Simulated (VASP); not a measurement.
# BaH5BrO3 (P4/nmm) in VASP: single point with r2SCAN

Aim: the single point of BaH5BrO3 with r2SCAN.

All numbers are computed with VASP 6.6.1; they aren't measurements. Logs are shortened: lines on timing, memory, paths and dates and some standing lists are left out, and cuts for length are marked.

## 1. The cell of the first run

Symmetry: P4/nmm, No. 129, tetragonal system. The conventional cell has a = 4.581 Å, b = 4.581 Å, c = 11.845 Å, α = 90.00°, β = 90.00°, γ = 90.00°. Within 3.7 Å of Ba (site symmetry 4mm) lie 4 O at 2.79 Å and 9 H at 3.27 to 3.52 Å and 5 Br at 3.41 to 3.43 Å. H (site symmetry 4mm) has 1 O at 0.96 Å within 1.3 Å. H (site symmetry m) has 1 O at 1.01 Å within 1.4 Å. Within 4.6 Å of Br (site symmetry 4mm) lie 5 Ba at 3.41 to 3.43 Å and 5 O at 3.55 to 3.95 Å and 8 H at 3.61 to 4.53 Å and 8 Br at 3.97 to 4.58 Å. O (site symmetry 2mm) has 2 H at 1.01 Å within 1.4 Å. O (site symmetry 4mm) has 1 H at 0.96 Å within 1.3 Å.

## 2. Single point, r2SCAN

POSCAR reads:

```
BaH5BrO3
1.0
    4.5813956500      0.0000000000      0.0000000000
    0.0000000000      4.5813956500      0.0000000000
    0.0000000000      0.0000000000     11.8450646200
Ba H Br O
2 10 2 6
Direct
    0.5000000000      0.0000000000      0.1911345600
    0.0000000000      0.5000000000      0.8088654400
    0.0000000000      0.5000000000      0.5114309800
    0.5000000000      0.0000000000      0.4885690200
    0.0000000000      0.1781861600      0.3753338400
    0.3218138400      0.5000000000      0.3753338400
    0.0000000000      0.8218138400      0.3753338400
    0.6781861600      0.5000000000      0.3753338400
    0.5000000000      0.3218138400      0.6246661600
    0.8218138400      0.0000000000      0.6246661600
    0.5000000000      0.6781861600      0.6246661600
    0.1781861600      0.0000000000      0.6246661600
    0.0000000000      0.5000000000      0.0968283100
    0.5000000000      0.0000000000      0.9031716900
    0.0000000000      0.0000000000      0.3256794800
    0.5000000000      0.5000000000      0.3256794800
    0.5000000000      0.5000000000      0.6743205200
    0.0000000000      0.0000000000      0.6743205200
    0.0000000000      0.5000000000      0.4303144500
    0.5000000000      0.0000000000      0.5696855500
```

INCAR.step1 reads:

```
SYSTEM = BaH5BrO3
  ALGO = Normal
  EDIFF = 1E-4
  ENCUT = 520
  GGA = PE
  ISMEAR = -1
  LASPH = .TRUE.
  LCHARG = .FALSE.
  LREAL = Auto
  LWAVE = .TRUE.
  NBANDS = 56
  NELM = 100
  PREC = Accurate
  SIGMA = 0.02
```

INCAR.step2 reads:

```
SYSTEM = BaH5BrO3
  ALGO = Normal
  EDIFF = 1E-6
  ENCUT = 520
  ISIF = 2
  ISMEAR = -1
  ISTART = 1
  LASPH = .TRUE.
  LCHARG = .FALSE.
  LMIXTAU = .TRUE.
  LREAL = Auto
  LWAVE = .FALSE.
  METAGGA = R2SCAN
  NBANDS = 56
  NELM = 100
  PREC = Accurate
  SIGMA = 0.02
```

KPOINTS reads:

```
k-points
0
G
  6 6 4
  0 0 0
```

Potentials or basis: VASP PAW PBE potentials, release 64 (Ba_sv, H, Br, O).

Run with:

```console
> cat potpaw_PBE.64/Ba_sv/POTCAR potpaw_PBE.64/H/POTCAR potpaw_PBE.64/Br/POTCAR potpaw_PBE.64/O/POTCAR > POTCAR
> cp INCAR.step1 INCAR
> mpirun -np 1 vasp_std > vasp.out
> cp INCAR.step2 INCAR
> mpirun -np 1 vasp_std > vasp.out
```

OUTCAR:

```text
SYSTEM = BaH5BrO3
   EDIFF = 1E-6
   ENCUT = 520
   ISIF = 2
   ISMEAR = -1
   ISTART = 1
   LASPH = .TRUE.
   LREAL = Auto
   METAGGA = R2SCAN
   NELM = 100
   PREC = Accurate

 ion  position               nearest neighbor table
   1  0.500  0.000  0.191-  15 2.79  16 2.79  16 2.79  15 2.79  14 3.41  13 3.43  13 3.43  13 3.43
                            13 3.43
   2  0.000  0.500  0.809-  17 2.79  18 2.79  18 2.79  17 2.79  13 3.41  14 3.43  14 3.43  14 3.43
                            14 3.43
   3  0.000  0.500  0.511-  19 0.96
   4  0.500  0.000  0.489-  20 0.96
   5  0.000  0.178  0.375-  15 1.01
   6  0.322  0.500  0.375-  16 1.01
   7  0.000  0.822  0.375-  15 1.01
   8  0.678  0.500  0.375-  16 1.01
   9  0.500  0.322  0.625-  17 1.01
  10  0.822  0.000  0.625-  18 1.01
  11  0.500  0.678  0.625-  17 1.01
  12  0.178  0.000  0.625-  18 1.01
  13  0.000  0.500  0.097-   2 3.41   1 3.43   1 3.43   1 3.43   1 3.43
  14  0.500  0.000  0.903-   1 3.41   2 3.43   2 3.43   2 3.43   2 3.43
  15  0.000  0.000  0.326-   5 1.01   7 1.01   1 2.79   1 2.79
  16  0.500  0.500  0.326-   6 1.01   8 1.01   1 2.79   1 2.79
  17  0.500  0.500  0.674-   9 1.01  11 1.01   2 2.79   2 2.79
  18  0.000  0.000  0.674-  10 1.01  12 1.01   2 2.79   2 2.79
  19  0.000  0.500  0.430-   3 0.96
  20  0.500  0.000  0.570-   4 0.96

  LATTYP: Found a simple tetragonal cell.
 ALAT       =     4.5813956500
 C/A-ratio  =     2.5854707877

  Lattice vectors:

 A1 = (   4.5813956500,   0.0000000000,   0.0000000000)
 A2 = (   0.0000000000,   4.5813956500,   0.0000000000)
 A3 = (   0.0000000000,   0.0000000000,  11.8450646200)

Analysis of symmetry for initial positions (statically):
=====================================================================
 Subroutine PRICEL returns:
 Original cell was already a primitive cell.

 Routine SETGRP: Setting up the symmetry group for a
 simple tetragonal supercell.

 Subroutine GETGRP returns: Found 16 space group operations
 (whereof  8 operations were pure point group operations)
 out of a pool of 16 trial point group operations.

The static configuration has the point symmetry D_2d.
 The point group associated with its full space group is D_4h.

Analysis of symmetry for dynamics (positions and initial velocities):
=====================================================================
 Subroutine PRICEL returns:
 Original cell was already a primitive cell.

 Routine SETGRP: Setting up the symmetry group for a
 simple tetragonal supercell.

 Subroutine GETGRP returns: Found 16 space group operations
 (whereof  8 operations were pure point group operations)
 out of a pool of 16 trial point group operations.

The dynamic configuration has the point symmetry D_2d.
 The point group associated with its full space group is D_4h.

 Subroutine INISYM returns: Found 16 space group operations
 (whereof  8 operations are pure point group operations),
 and found     1 'primitive' translations

----------------------------------------------------------------------------------------

                                     Primitive cell

  volume of cell :     248.6183

  direct lattice vectors                    reciprocal lattice vectors
     4.581395650  0.000000000  0.000000000     0.218274097  0.000000000  0.000000000
     0.000000000  4.581395650  0.000000000     0.000000000  0.218274097  0.000000000
     0.000000000  0.000000000 11.845064620     0.000000000  0.000000000  0.084423347

  length of vectors
     4.581395650  4.581395650 11.845064620     0.218274097  0.218274097  0.084423347

  position of ions in fractional coordinates (direct lattice)
     0.500000000  0.000000000  0.191134560
     0.000000000  0.500000000  0.808865440
     0.000000000  0.500000000  0.511430980
     0.500000000  0.000000000  0.488569020
     0.000000000  0.178186160  0.375333840
     0.321813840  0.500000000  0.375333840
[... 12 lines left out ...]
     0.000000000  0.500000000  0.430314450
     0.500000000  0.000000000  0.569685550

  ion indices of the primitive-cell ions
   primitive index   ion index
                 1           1
                 2           2
                 3           3
                 4           4
                 5           5
                 6           6
[... 12 lines left out ...]
                19          19
                20          20

----------------------------------------------------------------------------------------

 KPOINTS: k-points

Automatic generation of k-mesh.
 Grid dimensions read from file:
 generate k-points for:    6    6    4

 Generating k-lattice:

  Cartesian coordinates                     Fractional coordinates (reciprocal lattice)
     0.036379016  0.000000000  0.000000000     0.166666667  0.000000000  0.000000000
     0.000000000  0.036379016  0.000000000     0.000000000  0.166666667  0.000000000
     0.000000000  0.000000000  0.021105837     0.000000000  0.000000000  0.250000000

  Length of vectors
     0.036379016  0.036379016  0.021105837

  Shift w.r.t. Gamma in fractional coordinates (k-lattice)
     0.000000000  0.000000000  0.000000000

 Subroutine IBZKPT returns following result:
 ===========================================

 Found     30 irreducible k-points:

 Following reciprocal coordinates:
            Coordinates               Weight
  0.000000  0.000000  0.000000      1.000000
  0.166667  0.000000  0.000000      4.000000
  0.333333  0.000000  0.000000      4.000000
  0.500000  0.000000  0.000000      2.000000
  0.166667  0.166667  0.000000      4.000000
  0.333333  0.166667  0.000000      8.000000
[... 16 lines left out ...]
  0.333333  0.000000  0.500000      4.000000
  0.500000  0.000000  0.500000      2.000000
 [... further k-points ...]
   k-points           NKPTS =     30   k-points in BZ     NKDIM =     30   number of bands    NBANDS=     56
   number of dos      NEDOS =    301   number of ions     NIONS =     20
   total plane-waves  NPLWV = 116640
   dimension x,y,z NGX =    36 NGY =   36 NGZ =   90
   dimension x,y,z NGXF=    72 NGYF=   72 NGZF=  180
   ions per type =               2  10   2   6
   NGX,Y,Z   is equivalent  to a cutoff of  13.06, 13.06, 12.63 a.u.
   NGXF,Y,Z  is equivalent  to a cutoff of  26.13, 26.13, 25.26 a.u.
 SYSTEM =  BaH5BrO3
   PREC   = accura    normal or accurate (medium, high low for compatibility)
   ISTART =      1    job   : 0-new  1-cont  2-samecut
   ICHARG =      0    charge: 1-file 2-atom 10-const
   ISPIN  =      1    spin polarized calculation?
   LNONCOLLINEAR =      F non collinear calculations
   LSORBIT =      F    spin-orbit coupling
   LASPH  =      T    aspherical Exc in radial PAW
   ENCUT  =  520.0 eV  38.22 Ry    6.18 a.u.   8.52  8.52 22.02*2*pi/ulx,y,z
   NELM   =    100;   NELMIN=  2; NELMDL=  0     # of ELM steps
   EDIFF  = 0.1E-05   stopping-criterion for ELM
   LREAL  =      T    real-space projection
   EDIFFG = 0.1E-04   stopping-criterion for IOM
   NSW    =      0    number of steps for IOM
   IBRION =     -1    ionic relax: 0-MD 1-quasi-New 2-CG
   NFREE  =      0    steps in history (QN), initial steepest desc. (CG)
   ISIF   =      2    stress and relaxation
   ISYM   =      2    0-nonsym 1-usesym 2-fastsym
   POTIM  = 0.5000    time-step for ionic-motion
   TEBEG  =    0.0;   TEEND  =   0.0 temperature during run
   PSTRESS=    0.0 pullay stress
   NELECT =      80.0000    total number of electrons
   NUPDOWN=      -1.0000    fix difference up-down
   EMIN   =  10.00;   EMAX   =-10.00  energy-range for DOS
   EFERMI =   0.00;   METHOD = LEGACY
   ISMEAR =    -1;   SIGMA  =   0.02  broadening in eV -4-tet -1-fermi 0-gaus
   EFERMI_NEDOS =   21; number of points for ismear=-14 and -15
   IALGO  =     38    algorithm
   IMIX   =      4    mixing-type and parameters
     AMIX     =   0.40;   BMIX     =  1.00
     AMIX_MAG =   1.60;   BMIX_MAG =  1.00
  volume/ion in A,a.u.               =      12.43        83.89
  Fermi-wavevector in a.u.,A,eV,Ry     =   1.121830  2.119952 17.122975  1.258503
  Thomas-Fermi vector in A             =   2.258486
   LORBIT       =      0    0 simple, 1 ext, 2 COOP (PROOUT), +10 PAW based schemes
   METAGGA = R2SCAN    functional components
   LHFCALC =     F    Hartree Fock is set to
   AEXX    =    0.0000 exact exchange contribution
   IVDW    =     0    specifies the selected vdW correction
   LEPSILON=     F    determine dielectric tensor
   LRPA    =     F    only Hartree local field effects (RPA)
 non-spin polarized calculation
  energy-cutoff  :      520.00
  volume of cell :      248.62
 maximum number of plane-waves:      6727
 NGX is ok and might be reduce to    36
   NGX = 17   NGY = 17   NGZ = 45

 number of electron      80.0000049 magnetization

 Free energy of the ion-electron system (eV)
  ---------------------------------------------------
  ext. energy  EPLUGINS =         0.00000000
  ---------------------------------------------------
  free energy    TOTEN  =      -180.29152255 eV

  energy without entropy =     -180.29152255  energy(sigma->0) =     -180.29152255

 E-fermi :  -0.4915     XC(G=0):  -9.1345

 val. band max:       -1.0040998848   @ k =   0.1667   0.1667   0.5000
 cond. band min:       4.4543776943   @ k =   0.0000   0.0000   0.0000
 fundamental gap:      5.4584775792
 Fermi energy:        -0.4914778101

 k-point     1 :       0.0000    0.0000    0.0000
  band No.  band energies     occupation
      1     -26.6875      2.00000
      2     -26.6842      2.00000
      3     -21.0343      2.00000
      4     -20.9370      2.00000
      5     -20.3421      2.00000
      6     -20.3297      2.00000
[... 44 lines left out ...]
     51       7.7421      0.00000
     52       7.9486      0.00000

 k-point     2 :       0.1667    0.0000    0.0000
  band No.  band energies     occupation
      1     -26.6819      2.00000
      2     -26.6791      2.00000
      3     -20.9846      2.00000
      4     -20.8954      2.00000
      5     -20.3720      2.00000
      6     -20.3586      2.00000
[... 44 lines left out ...]
     51       7.8329      0.00000
     52       7.9893      0.00000
[... 1153 lines left out ...]
     51       7.5643      0.00000
     52       8.0877      0.00000

 k-point    24 :       0.5000    0.0000    0.5000
  band No.  band energies     occupation
      1     -26.6645      2.00000
      2     -26.6645      2.00000
      3     -20.7381      2.00000
      4     -20.7381      2.00000
      5     -20.5151      2.00000
      6     -20.5151      2.00000
[... 44 lines left out ...]
     51       7.6423      0.00000
     52       7.6423      0.00000

 [... further k-points ...]

 [bands above 52 left out]

------------------------ aborting loop because EDIFF is reached ----------------------------------------

  FORCE on cell =-STRESS in cart. coord.  units (eV):
  Direction    XX          YY          ZZ          XY          YZ          ZX
  --------------------------------------------------------------------------------------
  -------------------------------------------------------------------------------------
  Total        0.4553633      0.4553633      0.6827265      0.0000000      0.0000000      0.0000000
  in kB        2.9345100      2.9345100      4.3997123      0.0000000      0.0000000      0.0000000
  external PRESSURE =       3.4229108 kB  Pullay stress =       0.0000000 kB

 VOLUME and BASIS-vectors are now :
 -----------------------------------------------------------------------------
  energy-cutoff  :      520.00
  volume of cell :      248.62
      direct lattice vectors                 reciprocal lattice vectors
     4.581395650  0.000000000  0.000000000     0.218274097  0.000000000  0.000000000
     0.000000000  4.581395650  0.000000000     0.000000000  0.218274097  0.000000000
     0.000000000  0.000000000 11.845064620     0.000000000  0.000000000  0.084423347

 POSITION                                       TOTAL-FORCE (eV/Angst)
 -----------------------------------------------------------------------------------
      2.29070      0.00000      2.26400         0.000000      0.000000     -0.079211
      0.00000      2.29070      9.58106         0.000000      0.000000      0.079211
      0.00000      2.29070      6.05793         0.000000      0.000000      0.178080
      2.29070      0.00000      5.78713         0.000000      0.000000     -0.178080
      0.00000      0.81634      4.44585         0.000000      0.094027      0.018040
      1.47436      2.29070      4.44585        -0.094027      0.000000      0.018040
[... 12 lines left out ...]
      0.00000      2.29070      5.09710         0.000000      0.000000     -0.165013
      2.29070      0.00000      6.74796         0.000000      0.000000      0.165013
 -----------------------------------------------------------------------------------
    total drift:                                0.000000     -0.000000      0.000000

  FREE ENERGIE OF THE ION-ELECTRON SYSTEM (eV)
  ---------------------------------------------------
  free  energy   TOTEN  =      -180.2915225456 eV

  energy  without entropy=     -180.2915225456  energy(sigma->0) =     -180.29152255
```

It took 50 min on 1 thread of Intel Xeon 8259CL, shared host; peak memory 0.53 GiB.

What came out:

```yaml
Free_energy: -180.2915 eV
Pressure: 0.3 GPa
Largest_force: 0.178 eV/Å
Band_gap_on_the_k_mesh: 5.46 eV (least direct gap 5.47 eV)
```

Forces in eV/Å, atoms in the order of the input:
```
Ba   0.000  0.000 -0.079
Ba   0.000  0.000  0.079
H    0.000  0.000  0.178
H    0.000  0.000 -0.178
H    0.000  0.094  0.018
H   -0.094  0.000  0.018
H    0.000 -0.094  0.018
H    0.094  0.000  0.018
H    0.000 -0.094 -0.018
H   -0.094  0.000 -0.018
H    0.000  0.094 -0.018
H    0.094  0.000 -0.018
Br   0.000  0.000 -0.003
Br   0.000  0.000  0.003
O    0.000  0.000  0.020
O    0.000  0.000  0.020
O    0.000  0.000 -0.020
O    0.000  0.000 -0.020
O    0.000  0.000 -0.165
O    0.000  0.000  0.165
```

Levels at points of the mesh, in eV from the valence-band top:
```
           k point  band 38  band 39  band 40  band 41  band 42  band 43
(0.00, 0.00, 0.00)    -0.12    -0.01    -0.01     5.46     5.64     6.42
(0.50, 0.00, 0.00)    -0.22    -0.19    -0.19     6.64     6.64     6.91
(0.50, 0.50, 0.00)    -0.41    -0.25    -0.25     7.22     7.22     7.74
(0.00, 0.00, 0.50)    -0.08    -0.05    -0.05     5.68     5.78     6.35
(0.50, 0.00, 0.50)    -0.22    -0.21    -0.21     6.62     6.62     7.21
(0.50, 0.50, 0.50)    -0.34    -0.30    -0.30     7.22     7.22     7.81
```

Caveat: the PAW data sets were made with another functional, which shifts forces and pressure a little; spin-orbit coupling is left out, which moves the levels of the heavy elements.
